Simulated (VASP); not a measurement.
# CrB2 (P6/mmm) in VASP: further runs

The runs below take CrB2 through single point, with PBEsol+D3(BJ).

All numbers are computed with VASP 6.6.1; they aren't measurements. Logs are shortened: lines on timing, memory, paths and dates and some standing lists are left out, and cuts for length are marked.

### 1 The cell of the first run

Symmetry: P6/mmm, No. 191, hexagonal system. The conventional cell has a = 2.970 Å, b = 2.970 Å, c = 3.070 Å, α = 90.00°, β = 90.00°, γ = 120.00°. Cr (site symmetry 6/mmm) has 12 B at 2.30 Å and 8 Cr at 2.97 to 3.07 Å within 3.1 Å. B (site symmetry -6m2) has 3 B at 1.71 Å and 6 Cr at 2.30 Å within 2.4 Å.

### 2 Single point, PBEsol+D3(BJ), collinear spin, zero start

File INCAR:

```
SYSTEM = CrB2
PREC = Accurate
ENCUT = 500
EDIFF = 1E-6
ISMEAR = 1
SIGMA = 0.1
LREAL = .FALSE.
LASPH = .TRUE.
NELM = 200
ALGO = Normal
ISIF = 2
LWAVE = .FALSE.
LCHARG = .FALSE.
ISPIN = 2
MAGMOM = 0 0 0
LORBIT = 11
NUPDOWN = 0.0
LMAXMIX = 4
GGA = PS
IVDW = 12
NBANDS = 20
GGA_COMPAT = .FALSE.
```

File KPOINTS:

```
Automatic mesh
0
G
  8 8 7
  0 0 0
```

File POSCAR:

```
CrB2
1.0
    2.9700000000      0.0000000000      0.0000000000
   -1.4850000000      2.5720954492      0.0000000000
    0.0000000000      0.0000000000      3.0700000000
Cr B
1 2
Direct
    0.0000000000      0.0000000000      0.0000000000
    0.3333333333      0.6666666667      0.5000000000
    0.6666666667      0.3333333333      0.5000000000
```

Potentials or basis: VASP PAW PBE potentials, release 64 (Cr_pv, B).

The run is started by

```sh
cat potpaw_PBE.64/Cr_pv/POTCAR potpaw_PBE.64/B/POTCAR > POTCAR
mpirun -np 1 vasp_std > vasp.out
```

OUTCAR:

```text
SYSTEM = CrB2
   PREC = Accurate
   ENCUT = 500
   EDIFF = 1E-6
   ISMEAR = 1
   LREAL = .FALSE.
   LASPH = .TRUE.
   NELM = 200
   ISIF = 2
   ISPIN = 2
   LORBIT = 11
   NUPDOWN = 0.0
   GGA = PS
   IVDW = 12
 IVDW          = 12

 ion  position               nearest neighbor table
   1  0.000  0.000  0.000-   2 2.30   3 2.30   2 2.30   3 2.30   2 2.30   2 2.30   3 2.30   3 2.30
                             3 2.30   3 2.30   2 2.30   2 2.30
   2  0.333  0.667  0.500-   3 1.71   3 1.71   3 1.71   1 2.30   1 2.30   1 2.30   1 2.30   1 2.30
                             1 2.30
   3  0.667  0.333  0.500-   2 1.71   2 1.71   2 1.71   1 2.30   1 2.30   1 2.30   1 2.30   1 2.30
                             1 2.30

  LATTYP: Found a hexagonal cell.
 ALAT       =     2.9700000000
 C/A-ratio  =     1.0336700337

  Lattice vectors:

 A1 = (   2.9700000000,   0.0000000000,   0.0000000000)
 A2 = (  -1.4850000000,   2.5720954492,   0.0000000000)
 A3 = (   0.0000000000,   0.0000000000,   3.0700000000)

Analysis of symmetry for initial positions (statically):
=====================================================================
 Subroutine PRICEL returns:
 Original cell was already a primitive cell.

 Routine SETGRP: Setting up the symmetry group for a
 hexagonal supercell.

 Subroutine GETGRP returns: Found 24 space group operations
 (whereof 24 operations were pure point group operations)
 out of a pool of 24 trial point group operations.

The static configuration has the point symmetry D_6h.

Analysis of symmetry for dynamics (positions and initial velocities):
=====================================================================
 Subroutine PRICEL returns:
 Original cell was already a primitive cell.

 Routine SETGRP: Setting up the symmetry group for a
 hexagonal supercell.

 Subroutine GETGRP returns: Found 24 space group operations
 (whereof 24 operations were pure point group operations)
 out of a pool of 24 trial point group operations.

The dynamic configuration has the point symmetry D_6h.

Analysis of structural, dynamic, and magnetic symmetry:
=====================================================================
 Subroutine PRICEL returns:
 Original cell was already a primitive cell.

 Routine SETGRP: Setting up the symmetry group for a
 hexagonal supercell.

 Subroutine GETGRP returns: Found 24 space group operations
 (whereof 24 operations were pure point group operations)
 out of a pool of 24 trial point group operations.

The overall configuration has the point symmetry D_6h.
[... 126 lines left out ...]
   GGA     = PS    functional components
   LHFCALC =     F    Hartree Fock is set to
   AEXX    =    0.0000 exact exchange contribution
   IVDW    =    12    specifies the selected vdW correction
   LEPSILON=     F    determine dielectric tensor
   LRPA    =     F    only Hartree local field effects (RPA)
 spin polarized calculation
 Methfessel and Paxton  Order N= 1 SIGMA  =   0.10
  energy-cutoff  :      500.00
  volume of cell :       23.45
 maximum number of plane-waves:       623
 NGX is ok and might be reduce to    24
   NGX = 11   NGY = 11   NGZ = 11

 number of electron      17.9999992 magnetization       0.0000000

 number of electron      17.9999992 magnetization      -0.0000000

 Free energy of the ion-electron system (eV)
  ---------------------------------------------------
  ext. energy  EPLUGINS =         0.00000000
  ---------------------------------------------------
  free energy    TOTEN  =       -25.33434321 eV

  energy without entropy =      -25.33354558  energy(sigma->0) =      -25.33407733

 E-fermi :  10.4002     XC(G=0): -13.3165

 val. band max:       10.3940918906   @ k =   0.2500  -0.0000   0.4286
 cond. band min:      10.4163710804   @ k =   0.3750   0.0000   0.2857
 fundamental gap:      0.0222791898
 Fermi energy:        10.4001511794

 spin component 1

 k-point     1 :       0.0000    0.0000    0.0000
  band No.  band energies     occupation
      1     -33.2048      1.00000
      2     -33.0356      1.00000
      3     -33.0356      1.00000
      4      -4.4448      1.00000
      5       6.6173      1.00000
      6       6.6173      1.00000
[... 541 lines left out ...]
     19      24.5127      0.00000
     20      25.3924      0.00000

 [... further k-points ...]

 spin component 2

 k-point     1 :       0.0000    0.0000    0.0000
  band No.  band energies     occupation
      1     -33.2048      1.00000
      2     -33.0356      1.00000
      3     -33.0356      1.00000
      4      -4.4448      1.00000
      5       6.6173      1.00000
      6       6.6173      1.00000
[... 541 lines left out ...]
     19      24.5127      0.00000
     20      25.3924      0.00000

 [... further k-points ...]

------------------------ aborting loop because EDIFF is reached ----------------------------------------

 Edisp (eV)   -0.82845

 E8    (eV) :    -0.5051

  FORCE on cell =-STRESS in cart. coord.  units (eV):
  Direction    XX          YY          ZZ          XY          YZ          ZX
  --------------------------------------------------------------------------------------
  -------------------------------------------------------------------------------------
  Total      -2.65255    -2.65255    -3.77981     0.00000     0.00000    -0.00000
  in kB    -181.21417  -181.21417  -258.22528     0.00000     0.00000    -0.00000
  external pressure =     -206.88 kB  Pullay stress =        0.00 kB

 VOLUME and BASIS-vectors are now :
 -----------------------------------------------------------------------------
  energy-cutoff  :      500.00
  volume of cell :       23.45
      direct lattice vectors                 reciprocal lattice vectors
     2.970000000  0.000000000  0.000000000     0.336700337  0.194394030  0.000000000
    -1.485000000  2.572095449  0.000000000     0.000000000  0.388788060  0.000000000
     0.000000000  0.000000000  3.070000000     0.000000000  0.000000000  0.325732899

 POSITION                                       TOTAL-FORCE (eV/Angst)
 -----------------------------------------------------------------------------------
      0.00000      0.00000      0.00000         0.000000      0.000000      0.000000
     -0.00000      1.71473      1.53500         0.000000      0.000000      0.000000
      1.48500      0.85737      1.53500        -0.000000      0.000000     -0.000000
 -----------------------------------------------------------------------------------
    total drift:                               -0.000000      0.000000      0.000000

  FREE ENERGIE OF THE ION-ELECTRON SYSTEM (eV)
  ---------------------------------------------------
  free  energy   TOTEN  =       -26.1627935380 eV

  energy  without entropy=      -26.1619959023  energy(sigma->0) =      -26.16252766

 total charge

# of ion       s       p       d       tot
------------------------------------------
    1        0.273   6.349   4.360  10.982
    2        0.680   1.331   0.000   2.012
    3        0.680   1.331   0.000   2.012
--------------------------------------------------
tot          1.633   9.012   4.360  15.005

 magnetization (x)

# of ion       s       p       d       tot
------------------------------------------
    1       -0.000   0.000   0.000   0.000
    2        0.000  -0.000   0.000  -0.000
    3        0.000  -0.000   0.000  -0.000
--------------------------------------------------
tot          0.000  -0.000   0.000  -0.000
```

OSZICAR:

```text
N       E                     dE             d eps       ncg     rms          rms(c)
DAV:   1     0.125364362539E+03    0.12536E+03   -0.90179E+03  3200   0.951E+02
DAV:   2    -0.270258939820E+02   -0.15239E+03   -0.14439E+03  3396   0.283E+02
DAV:   3    -0.318259101123E+02   -0.48000E+01   -0.47299E+01  3744   0.537E+01
DAV:   4    -0.318549784312E+02   -0.29068E-01   -0.29051E-01  3676   0.422E+00
DAV:   5    -0.318551450082E+02   -0.16658E-03   -0.16657E-03  3572   0.325E-01    0.236E+01
DAV:   6    -0.312088720856E+02    0.64627E+00   -0.58089E+01  3540   0.701E+01    0.217E+01
DAV:   7    -0.255637164318E+02    0.56452E+01   -0.27115E+01  3392   0.511E+01    0.476E+00
DAV:   8    -0.253372083468E+02    0.22651E+00   -0.62414E-01  3592   0.673E+00    0.131E+00
DAV:   9    -0.253346424139E+02    0.25659E-02   -0.40281E-02  3532   0.137E+00    0.413E-01
DAV:  10    -0.253344458192E+02    0.19659E-03   -0.93211E-04  3408   0.247E-01    0.136E-01
DAV:  11    -0.253343467017E+02    0.99118E-04   -0.11623E-04  3612   0.798E-02    0.452E-02
DAV:  12    -0.253343446249E+02    0.20768E-05   -0.19140E-05  3520   0.314E-02    0.139E-02
DAV:  13    -0.253343433948E+02    0.12301E-05   -0.86512E-07  2092   0.107E-02    0.426E-03
DAV:  14    -0.253343432116E+02    0.18317E-06   -0.38255E-07  1728   0.629E-03
   1 F= -.26162794E+02 E0= -.26162528E+02  d E =-.797636E-03  mag=     0.0000
```

Run time: 18 s. Hardware: 1 thread of Intel Xeon Platinum 8375C at 2.90GHz (Ice Lake), shared host; peak memory 0.17 GiB.

What came out:

* Free energy: -26.1628 eV
* Pressure: -20.7 GPa
* Net moment: 0.00 μB per cell
* Valence electrons inside the program's atomic spheres: Cr 10.98; B 2.01
* Dispersion energy per atom: -0.276 eV

Caveat: the stress differs along the axes, from -26 to -18 GPa; the PAW data sets were made with another functional, which shifts forces and pressure a little; the total moment is fixed, so each spin has its own Fermi level.

### 3 Single point, PBEsol+D3(BJ), collinear spin, ferromagnetic start

File INCAR:

```
ALGO     = Normal         # electronic algorithm
EDIFF    = 1E-6           # SCF threshold, eV
ENCUT    = 500            # plane-wave cutoff, eV
GGA      = PS             # functional
GGA_COMPAT= False        
ISIF     = 2              # what is computed and relaxed
ISMEAR   = 1              # smearing method
ISPIN    = 2              # spin polarisation
IVDW     = 12             # dispersion correction
LASPH    = True           # aspherical terms in the spheres
LCHARG   = False          # write CHGCAR
LMAXMIX  = 4              # l up to which the mixer works
LORBIT   = 11             # projections on sites
LREAL    = False          # projectors in reciprocal space
LWAVE    = False          # write WAVECAR
MAGMOM   = 0.72 0 0       # initial moments
NBANDS   = 20             # bands
NELM     = 200            # most SCF steps
NUPDOWN  = 0.7            # fixed moment
PREC     = Accurate       # precision mode
SIGMA    = 0.1            # smearing width, eV
```

File KPOINTS:

```
k-points
0
Gamma
  8 8 7
```

POSCAR is that of step 2.

Potentials or basis: VASP PAW PBE potentials, release 64 (Cr_pv, B).

The run is started by

```sh
cat potpaw_PBE.64/Cr_pv/POTCAR potpaw_PBE.64/B/POTCAR > POTCAR
mpirun -np 1 vasp_std > vasp.out
```

Wall time 19 s (1 thread of Intel Xeon Platinum 8375C at 2.90GHz (Ice Lake), shared host); peak memory 0.17 GiB.

Results (log left out):

* Free energy: -26.2125 eV
* Pressure: -19.1 GPa
* Net moment: 0.70 μB per cell
* Site moments: Cr +0.70; B -0.01 μB
* Valence electrons inside the program's atomic spheres: Cr 10.99; B 2.01
* Dispersion energy per atom: -0.276 eV

Stress tensor (GPa, compression positive):
```
-16.96   0.00   0.00
  0.00 -16.96   0.00
  0.00   0.00 -23.30
```

Caveat: the stress differs along the axes, from -23 to -17 GPa; the PAW data sets were made with another functional, which shifts forces and pressure a little; the total moment is fixed, so each spin has its own Fermi level and the state may be an excited one; a cell with one magnetic atom can't hold antiferromagnetic order, which such compounds often take.
